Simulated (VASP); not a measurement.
## FeSb2: single point with LDA

FeSb2:

```
CELL_PARAMETERS angstrom
5.92004 0.00000 0.00000
0.00000 6.63538 0.00000
0.00000 0.00000 3.24512
ATOMIC_POSITIONS crystal
Fe 0.00000 0.00000 0.00000
Fe 0.50000 0.50000 0.50000
Sb 0.18750 0.35790 0.00270
Sb 0.81250 0.64210 0.00270
Sb 0.31250 0.85790 0.50270
Sb 0.68750 0.14210 0.50270
```

| Property | Result |
| --- | --- |
| Program | VASP 6.6.1 |
| Task | single point |
| Functional | LDA |
| Potentials or basis | VASP PAW LDA potentials, release 64 (Fe, Sb) |
| Cutoff | 520 eV |
| k mesh | 5 × 4 × 8 |
| Occupations | gaussian, width 0.0199 eV |
| Spin | no spin polarisation |
| Dipole correction | no |
| Further INCAR settings | ALGO = Fast; EDIFF = 1e-06; NBANDS = 27 |

| Property | Result |
| --- | --- |
| Pressure | -11.3 GPa |
| Largest force | 0.468 eV/Å |
| Band gap on the k mesh | none (metal or under the smearing width) |

Forces in eV/Å, atoms in the order of the input:
```
Fe   0.000  0.000  0.029
Fe   0.000  0.000  0.029
Sb   0.406 -0.231 -0.015
Sb  -0.406  0.231 -0.015
Sb  -0.406 -0.231 -0.015
Sb   0.406  0.231 -0.015
```

Stress tensor (GPa, compression positive):
```
-11.51   0.00   0.00
  0.00 -11.36   0.00
  0.00   0.00 -11.09
```

Levels at points of the mesh, in eV from the Fermi level:
```tsv
k point	band 16	band 17	band 18	band 19	band 20	band 21
(0.00, 0.00, 0.00)	-0.25	-0.21	-0.17	1.01	2.02	3.75
(0.00, 0.50, 0.00)	-0.29	-0.16	-0.16	1.91	1.91	2.40
(0.00, 0.00, 0.50)	-0.79	-0.26	-0.26	0.15	0.15	1.33
(0.00, 0.50, 0.50)	-0.74	-0.41	-0.41	0.10	0.10	0.55
```

Wall time 100 s on 1 thread of Intel(R) Xeon(R) Platinum 8488C (Sapphire Rapids), with other jobs on the host, peak memory 0.28 GiB.

Spin-orbit coupling is left out, which matters for the levels of Sb. Spin polarisation is off, so any magnetic state and its effect on volume and gap are missing.
